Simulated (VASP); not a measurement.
# TbP (Fm-3m) in VASP: further runs

Aim: see how the results for TbP move with the level of theory and the settings. Levels: PBEsol, r2SCANh. Tasks: single point.

Everything below comes from runs of VASP 6.6.1. Logs are shortened: lines on timing, memory, paths and dates and some standing lists are left out, and cuts for length are marked.

## Step 1: Starting point

It takes space group Fm-3m (No. 225, cubic). Conventional cell: a = 5.688 Å, b = 5.688 Å, c = 5.688 Å, α = 90.00°, β = 90.00°, γ = 90.00°. Tb (site symmetry m-3m) has 6 P at 2.84 Å as nearest neighbours. P (site symmetry m-3m) is surrounded by 6 Tb at 2.84 Å.

## Step 2: Single point, PBEsol, collinear spin, ferromagnetic start

File run.py:

```python
from ase.calculators.vasp import Vasp
from ase.dft.bandgap import bandgap
from ase.io import read

atoms = read('POSCAR')
atoms.set_initial_magnetic_moments([6.0, 0.0])
calc = Vasp(
    directory='calc',
    xc='pbesol',
    pp='PBE',
    setups='minimal',
    prec='Accurate',
    encut=500,
    ediff=1e-07,
    ismear=0,
    sigma=0.02,
    lreal=False,
    lasph=True,
    nelm=120,
    algo='Normal',
    isif=2,
    lwave=False,
    lcharg=False,
    ispin=2,
    lorbit=11,
    lmaxmix=6,
    kpts=[8, 8, 8],
    gamma=True,
    nbands=23,
)
atoms.calc = calc

print('energy (eV):', atoms.get_potential_energy())
print('free energy (eV):', atoms.get_potential_energy(force_consistent=True))
print('forces (eV/A):')
print(atoms.get_forces())
print('stress (eV/A^3, Voigt):', atoms.get_stress())
print('Fermi level (eV):', calc.get_fermi_level())
print('moment (muB):', atoms.get_magnetic_moment())
print('site moments (muB):', atoms.get_magnetic_moments())
gap, top, bottom = bandgap(calc)
print('band gap (eV):', gap, 'from (spin, k, band)', top, 'to', bottom)
```

File POSCAR:

```
TbP
1.0
    0.0000000000      2.8440000000      2.8440000000
    2.8440000000      0.0000000000      2.8440000000
    2.8440000000      2.8440000000      0.0000000000
Tb P
1 1
Direct
    0.0000000000      0.0000000000      0.0000000000
    0.5000000000      0.5000000000      0.5000000000
```

Potentials or basis: VASP PAW PBE potentials, release 64 (Tb, P).

On the command line:

```bash
python run.py
```

The log of the run:

```text
energy (eV): -18.80610287
free energy (eV): -18.8063229
forces (eV/A):
[[-0.  0.  0.]
 [ 0. -0. -0.]]
stress (eV/A^3, Voigt): [0.02317601 0.02317601 0.02317601 0.         0.         0.        ]
Fermi level (eV): 4.02957837
moment (muB): 6.0202631
site moments (muB): [ 5.825e+00 -5.000e-03]
band gap (eV): 0.0 from (spin, k, band) (None, None, None) to (None, None, None)
```

OUTCAR:

```text
ENCUT = 500.000000
   EDIFF = 1.00e-07
   GGA = PS
   PREC = Accurate
   ISIF = 2
   ISMEAR = 0
   ISPIN = 2
   LORBIT = 11
   NELM = 120
   LASPH = .TRUE.
   LREAL = .FALSE.

 ion  position               nearest neighbor table
   1  0.000  0.000  0.000-   2 2.84   2 2.84   2 2.84   2 2.84   2 2.84   2 2.84
   2  0.500  0.500  0.500-   1 2.84   1 2.84   1 2.84   1 2.84   1 2.84   1 2.84

  LATTYP: Found a face centered cubic cell.
 ALAT       =     5.6880000000

  Lattice vectors:

 A1 = (   0.0000000000,   2.8440000000,   2.8440000000)
 A2 = (   2.8440000000,   0.0000000000,   2.8440000000)
 A3 = (   2.8440000000,   2.8440000000,   0.0000000000)

Analysis of symmetry for initial positions (statically):
=====================================================================
 Subroutine PRICEL returns:
 Original cell was already a primitive cell.

 Routine SETGRP: Setting up the symmetry group for a
 face centered cubic supercell.

 Subroutine GETGRP returns: Found 48 space group operations
 (whereof 48 operations were pure point group operations)
 out of a pool of 48 trial point group operations.

The static configuration has the point symmetry O_h .

Analysis of symmetry for dynamics (positions and initial velocities):
=====================================================================
 Subroutine PRICEL returns:
 Original cell was already a primitive cell.

 Routine SETGRP: Setting up the symmetry group for a
 face centered cubic supercell.

 Subroutine GETGRP returns: Found 48 space group operations
 (whereof 48 operations were pure point group operations)
 out of a pool of 48 trial point group operations.

The dynamic configuration has the point symmetry O_h .

Analysis of structural, dynamic, and magnetic symmetry:
=====================================================================
 Subroutine PRICEL returns:
 Original cell was already a primitive cell.

 Routine SETGRP: Setting up the symmetry group for a
 face centered cubic supercell.

 Subroutine GETGRP returns: Found 48 space group operations
 (whereof 48 operations were pure point group operations)
 out of a pool of 48 trial point group operations.

The overall configuration has the point symmetry O_h .

 Subroutine INISYM returns: Found 48 space group operations
 (whereof 48 operations are pure point group operations),
 and found     1 'primitive' translations

----------------------------------------------------------------------------------------

                                     Primitive cell

  volume of cell :      46.0065

  direct lattice vectors                    reciprocal lattice vectors
     0.000000000  2.844000000  2.844000000    -0.175808720  0.175808720  0.175808720
     2.844000000  0.000000000  2.844000000     0.175808720 -0.175808720  0.175808720
     2.844000000  2.844000000  0.000000000     0.175808720  0.175808720 -0.175808720

  length of vectors
     4.022023371  4.022023371  4.022023371     0.304509636  0.304509636  0.304509636

  position of ions in fractional coordinates (direct lattice)
     0.000000000  0.000000000  0.000000000
     0.500000000  0.500000000  0.500000000

  ion indices of the primitive-cell ions
[... 69 lines left out ...]
   ISPIN  =      2    spin polarized calculation?
   LNONCOLLINEAR =      F non collinear calculations
   LSORBIT =      F    spin-orbit coupling
   LASPH  =      T    aspherical Exc in radial PAW
   ENCUT  =  500.0 eV  36.75 Ry    6.06 a.u.   7.33  7.33  7.33*2*pi/ulx,y,z
   NELM   =    120;   NELMIN=  2; NELMDL= -5     # of ELM steps
   EDIFF  = 0.1E-06   stopping-criterion for ELM
   LREAL  =      F    real-space projection
   EDIFFG = 0.1E-05   stopping-criterion for IOM
   NSW    =      0    number of steps for IOM
   IBRION =     -1    ionic relax: 0-MD 1-quasi-New 2-CG
   NFREE  =      0    steps in history (QN), initial steepest desc. (CG)
   ISIF   =      2    stress and relaxation
   ISYM   =      2    0-nonsym 1-usesym 2-fastsym
   POTIM  = 0.5000    time-step for ionic-motion
   TEBEG  =    0.0;   TEEND  =   0.0 temperature during run
   PSTRESS=    0.0 pullay stress
   NELECT =      24.0000    total number of electrons
   NUPDOWN=      -1.0000    fix difference up-down
   EMIN   =  10.00;   EMAX   =-10.00  energy-range for DOS
   EFERMI =   0.00;   METHOD = LEGACY
   ISMEAR =     0;   SIGMA  =   0.02  broadening in eV -4-tet -1-fermi 0-gaus
   EFERMI_NEDOS =   21; number of points for ismear=-14 and -15
   IALGO  =     38    algorithm
   IMIX   =      4    mixing-type and parameters
     AMIX     =   0.40;   BMIX     =  1.00
     AMIX_MAG =   1.60;   BMIX_MAG =  1.00
  volume/ion in A,a.u.               =      23.00       155.23
  Fermi-wavevector in a.u.,A,eV,Ry     =   1.317869  2.490412 23.630317  1.736779
  Thomas-Fermi vector in A             =   2.447880
   LORBIT       =     11    0 simple, 1 ext, 2 COOP (PROOUT), +10 PAW based schemes
   GGA     = PS    functional components
   LHFCALC =     F    Hartree Fock is set to
   AEXX    =    0.0000 exact exchange contribution
   IVDW    =     0    specifies the selected vdW correction
   LEPSILON=     F    determine dielectric tensor
   LRPA    =     F    only Hartree local field effects (RPA)
 spin polarized calculation
 Gauss-broadening in eV      SIGMA  =   0.02
  energy-cutoff  :      500.00
  volume of cell :       46.01
 maximum number of plane-waves:      1211
 NGX is ok and might be reduce to    30
   NGX = 15   NGY = 15   NGZ = 15

 number of electron      24.0000008 magnetization       6.0202631

 Free energy of the ion-electron system (eV)
  ---------------------------------------------------
  ext. energy  EPLUGINS =         0.00000000
  ---------------------------------------------------
  free energy    TOTEN  =       -18.80632290 eV

  energy without entropy =      -18.80588285  energy(sigma->0) =      -18.80610287

 E-fermi :   4.0296     XC(G=0): -10.6211

 val. band max:        4.0169558708   @ k =   0.5000   0.5000   0.0000
 cond. band min:       4.0822995729   @ k =   0.5000   0.3750   0.0000
 fundamental gap:      0.0653437022
 Fermi energy:         4.0295783749

 spin component 1

 k-point     1 :       0.0000    0.0000    0.0000
  band No.  band energies     occupation
      1     -41.8514      1.00000
      2     -18.2842      1.00000
      3     -18.2842      1.00000
      4     -18.2842      1.00000
      5      -6.3958      1.00000
      6      -0.4323      1.00000
[... 613 lines left out ...]
     22      13.7018      0.00000
     23      13.7323      0.00000

 [... further k-points ...]

 spin component 2

 k-point     1 :       0.0000    0.0000    0.0000
  band No.  band energies     occupation
      1     -39.2321      1.00000
      2     -16.3972      1.00000
      3     -16.3972      1.00000
      4     -16.3972      1.00000
      5      -6.2948      1.00000
      6       3.3623      1.00000
[... 613 lines left out ...]
     22      14.0682      0.00000
     23      14.3536      0.00000

 [... further k-points ...]

------------------------ aborting loop because EDIFF is reached ----------------------------------------

  FORCE on cell =-STRESS in cart. coord.  units (eV):
  Direction    XX          YY          ZZ          XY          YZ          ZX
  --------------------------------------------------------------------------------------
  -------------------------------------------------------------------------------------
  Total       -1.0662456     -1.0662456     -1.0662456      0.0000000      0.0000000     -0.0000000
  in kB      -37.1320626    -37.1320626    -37.1320626      0.0000000      0.0000000     -0.0000000
  external PRESSURE =     -37.1320626 kB  Pullay stress =       0.0000000 kB

 VOLUME and BASIS-vectors are now :
 -----------------------------------------------------------------------------
  energy-cutoff  :      500.00
  volume of cell :       46.01
      direct lattice vectors                 reciprocal lattice vectors
     0.000000000  2.844000000  2.844000000    -0.175808720  0.175808720  0.175808720
     2.844000000  0.000000000  2.844000000     0.175808720 -0.175808720  0.175808720
     2.844000000  2.844000000  0.000000000     0.175808720  0.175808720 -0.175808720

 POSITION                                       TOTAL-FORCE (eV/Angst)
 -----------------------------------------------------------------------------------
      0.00000      0.00000      0.00000        -0.000000      0.000000      0.000000
      2.84400      2.84400      2.84400         0.000000     -0.000000     -0.000000
 -----------------------------------------------------------------------------------
    total drift:                               -0.000000      0.000000      0.000000

  FREE ENERGIE OF THE ION-ELECTRON SYSTEM (eV)
  ---------------------------------------------------
  free  energy   TOTEN  =       -18.8063228961 eV

  energy  without entropy=      -18.8058828527  energy(sigma->0) =      -18.80610287

 total charge

# of ion       s       p       d       f       tot
--------------------------------------------------
    1        2.033   5.642   0.527   8.015  16.216
    2        1.027   1.522   0.000   0.000   2.549
--------------------------------------------------
tot          3.060   7.163   0.527   8.015  18.765

 magnetization (x)

# of ion       s       p       d       f       tot
--------------------------------------------------
    1       -0.003  -0.051   0.064   5.815   5.825
    2       -0.004  -0.001   0.000   0.000  -0.005
--------------------------------------------------
tot         -0.008  -0.052   0.064   5.815   5.819
```

INCAR:

```text
ENCUT = 500.000000
SIGMA = 0.020000
EDIFF = 1.00e-07
ALGO = Normal
GGA = PS
PREC = Accurate
ISIF = 2
ISMEAR = 0
ISPIN = 2
LMAXMIX = 6
LORBIT = 11
NBANDS = 23
NELM = 120
LASPH = .TRUE.
LCHARG = .FALSE.
LWAVE = .FALSE.
LREAL = .FALSE.
MAGMOM = 1*6.0000 1*0.0000
```

Wall time 4.2 min (1 thread of Intel Xeon Platinum 8488C (Sapphire Rapids), shared host); peak memory 0.22 GiB.

What came out:

```yaml
Free_energy: -18.8063 eV
Pressure: -3.7 GPa
Band_gap_on_the_k_mesh: none (metal or under the smearing width)
Net_moment: 6.02 μB per cell
Site_moments: Tb +5.83; P -0.01 μB
Valence_electrons_inside_the_program's_atomic_spheres: Tb 16.22; P 2.55
```

Caveat: the magnetic or orbital state may not be the lowest; the PAW data sets were made with another functional, which shifts forces and pressure a little; spin-orbit coupling is left out, which moves the levels of the heavy elements; without U or exact exchange the f levels are misplaced, which can shift volumes.

(Part 1 of 2 ends here.)
